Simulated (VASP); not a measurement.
**TlF (strained database structure), PBE single-point calculation: the unnamed code's output and VASP's**

```
Tl F
1.0
     0.00000    2.75636    2.88618
     2.75636    0.00000    2.88618
     2.75636    2.75636    0.00000
Tl F
1 1
Direct
  0.00000 0.00000 0.00000
  0.50000 0.50000 0.50000
```

The unnamed code printed

```
SCF 1 converged in 6 iterations: F = -12253.116232 eV  dr2 = 2.03e-8
  greatest PAW one-centre occupation: 0.969 electrons in one spin orbital (limit 2), on the Tl atom at site 0 (counted from 0), in its partial waves of l = 2
NSCF: frozen V_eff on 7 k-points
SCF converged after 6 iterations
Free energy (F): -12253.116232 eV
Harris-Foulkes:  -12253.116232 eV  (|F-HF|=2.51e-8)
Internal energy: -12253.116232 eV  (E = F + TS)
E sigma→0 (E₀):  -12253.116232 eV
Fermi energy:    6.389902 eV
--- Per-component energies (eV) ---
  E_band       = -50.236642
  E_kinetic    = 537.719317
  E_local      = -1538.796583  (includes V_loc(G=0)·N_el)
  E_nonlocal   = 391.411756
  E_hartree    = 569.503902
  E_xc         = -311.351883
  E_vxc        = -244.961945  (∫ρ·V_xc dr)
  E_paw        = -10361.971574  (= ΣΔE_a)
  E_vpaw       = -334.617566  (= ΣTr[D̂ρ^β])
  E_aug_tail   = 0.002075  (compensation charges beyond the density's cutoff)
  E_ewald      = -1539.633242
  E_smearing   = -0.000000  (= −TS)
  E_closure    = 0.000000  (closes the sum)
  Σ components = -12253.116232   (vs F -12253.116232, Δ=0.00e0)
--- Forces (eV/Å), atoms counted from 1 ---
  atom   1  Tl    -0.00000000     0.00000000     0.00000000
  atom   2  F      0.00000000    -0.00000000    -0.00000000
  max |Σ_I F_I| component: 2.45e-29 eV/Å
--- Stress (GPa, compression-positive) ---
        2.385118       0.000000       0.000000
        0.000000       2.385118      -0.000000
        0.000000      -0.000000       0.632101
  P = ⅓ Tr σ = 1.8008 GPa (18.008 kbar)
--- Band table (eV; the first three rows and the last of 59) ---
  k-point 0: bands = ["-15.6179", "-4.1278", "-4.1145", "-4.1145", "-4.0327", "-3.9729", "0.5080", "2.8414", "2.8414", "2.9547", "14.7096", "15.3026", "15.3026", "17.6637"]
  k-point 1: bands = ["-15.6080", "-4.1229", "-4.1113", "-4.1029", "-4.0374", "-3.9874", "0.4446", "2.8854", "2.9422", "3.1417", "13.2450", "14.4518", "14.8404", "16.9988"]
  k-point 2: bands = ["-15.5840", "-4.1335", "-4.1214", "-4.0950", "-4.0131", "-4.0014", "0.3594", "2.9927", "3.0145", "3.7977", "10.6736", "13.5041", "13.9809", "16.6761"]
  k-point 58: bands = ["-15.5605", "-4.2133", "-4.0113", "-3.9423", "-3.9423", "-3.9113", "1.8805", "2.5565", "2.5565", "2.7584", "9.0543", "12.7086", "12.7086", "14.5992"]
```

Datasets and cutoffs are each program's own. VASP's cell holds 20 valence electrons and the unnamed code's 20. The unnamed code's stress includes a Pulay correction; VASP's doesn't.

Question: What does VASP give for the same cell and level of theory?

Answer: gap between bands v and c 2.08 eV; least direct gap 2.08 eV; pressure 1.6 GPa.

From OUTCAR

```
k-points           NKPTS =     59   k-points in BZ     NKDIM =     59   number of bands    NBANDS=     17

   NELECT =      20.0000    total number of electrons

   dimension x,y,z NGX =    30 NGY =   30 NGZ =   30
   dimension x,y,z NGXF=    60 NGYF=   60 NGZF=   60

  energy-cutoff  :      520.00
  volume of cell :       43.86
      direct lattice vectors                 reciprocal lattice vectors
     0.000000000  2.756356604  2.886181000    -0.181398880  0.181398880  0.173239308
     2.756356604  0.000000000  2.886181000     0.181398880 -0.181398880  0.173239308
     2.756356604  2.756356604  0.000000000     0.181398880  0.181398880 -0.173239308

 k-points in reciprocal lattice and weights: KPOINTS created by Atomic Simulation Env
   0.00000000  0.00000000  0.00000000       0.002
   0.12500000 -0.00000000  0.00000000       0.016
   0.25000000 -0.00000000  0.00000000       0.016
   0.37500000 -0.00000000  0.00000000       0.016
   0.50000000 -0.00000000  0.00000000       0.008
   0.12500000  0.12500000  0.00000000       0.004
   0.25000000  0.12500000  0.00000000       0.016
   0.37500000  0.12500000  0.00000000       0.016
   ...

 E-fermi :   2.7592

 k-point     1 :       0.0000    0.0000    0.0000
  band No.  band energies     occupation
      1     -18.7053      2.00000
      2      -7.2139      2.00000
      3      -7.2020      2.00000
      4      -7.2020      2.00000
      5      -7.1198      2.00000
      6      -7.0580      2.00000
      7      -2.5927      2.00000
      8      -0.2436      2.00000
      9      -0.2436      2.00000
     10      -0.1301      2.00000
     11      11.6151      0.00000
     12      12.2092      0.00000
     13      12.2092      0.00000
     14      14.5798      0.00000
     15      15.4691      0.00000
     16      15.5537      0.00000
     17      15.5537      0.00000

 k-point     2 :       0.1250   -0.0000    0.0000
  band No.  band energies     occupation
      1     -18.6951      2.00000
      2      -7.2095      2.00000
      3      -7.1983      2.00000
      4      -7.1904      2.00000
      5      -7.1245      2.00000
      6      -7.0725      2.00000
      7      -2.6548      2.00000
      8      -0.1999      2.00000
      9      -0.1431      2.00000
     10       0.0549      2.00000
     11      10.1505      0.00000
     12      11.3585      0.00000
     13      11.7473      0.00000
     14      13.9157      0.00000
     15      15.9446      0.00000
     16      15.9775      0.00000
     17      16.7705      0.00000

 k-point     3 :       0.2500   -0.0000    0.0000
  band No.  band energies     occupation
      1     -18.6711      2.00000
      2      -7.2207      2.00000
      3      -7.2081      2.00000
      4      -7.1819      2.00000
      5      -7.1000      2.00000
      6      -7.0871      2.00000
      7      -2.7378      2.00000
      8      -0.0928      2.00000
      9      -0.0707      2.00000
     10       0.7080      2.00000
     11       7.5788      0.00000
     12      10.4107      0.00000
     13      10.8876      0.00000
     14      13.5918      0.00000
     15      16.7044      0.00000
     16      16.7957      0.00000
     17      17.7114      0.00000

 k-point     4 :       0.3750   -0.0000    0.0000
  band No.  band energies     occupation
      1     -18.6470      2.00000
      2      -7.2431      2.00000
      3      -7.2369      2.00000
      4      -7.2079      2.00000
      5      -7.0659      2.00000
      6      -7.0515      2.00000
      7      -2.7513      2.00000
      8      -0.0047      2.00000
      9       0.0171      2.00000
     10       1.5994      2.00000
     11       5.4293      0.00000
     12       9.6853      0.00000
     13      10.2010      0.00000
     14      13.5896      0.00000
     15      17.1843      0.00000
     16      17.5080      0.00000
     17      17.5224      0.00000

 k-point     5 :       0.5000   -0.0000    0.0000
  band No.  band energies     occupation
      1     -18.6372      2.00000
      2      -7.2562      2.00000
      3      -7.2487      2.00000
      4      -7.2235      2.00000
      5      -7.0518      2.00000
      6      -7.0296      2.00000
      7      -2.7400      2.00000
      8       0.0229      2.00000
      9       0.0635      2.00000
     10       2.2542      2.00000
     11       4.3383      0.00000
     12       9.4191      0.00000
     13       9.9459      0.00000
     14      13.6593      0.00000
     15      17.1309      0.00000
     16      17.3958      0.00000
     17      17.8218      0.00000

 ...

  Total        0.6060687      0.6060687      0.1227411      0.0000000      0.0000000     -0.0000000
  in kB       22.1415515     22.1415515      4.4841095      0.0000000      0.0000000     -0.0000000
  external PRESSURE =      16.2557375 kB  Pullay stress =       0.0000000 kB

 POSITION                                       TOTAL-FORCE (eV/Angst)
 -----------------------------------------------------------------------------------
      0.00000      0.00000      0.00000        -0.000000      0.000000     -0.000000
      2.75636      2.75636      2.88618         0.000000     -0.000000      0.000000
 -----------------------------------------------------------------------------------
    total drift:                                0.000000      0.000000      0.000000

  FREE ENERGIE OF THE ION-ELECTRON SYSTEM (eV)
  ---------------------------------------------------
  free  energy   TOTEN  =        -7.4388041035 eV

  energy  without entropy=       -7.4388041035  energy(sigma->0) =       -7.43880410
```

The PBE single point behind this (2 atoms in its input) took 49 s of wall time on one MPI rank of Intel Xeon Platinum 8488C. Command: `mpirun -np 1 vasp_std`. The host was shared with other jobs, which can slow a run.
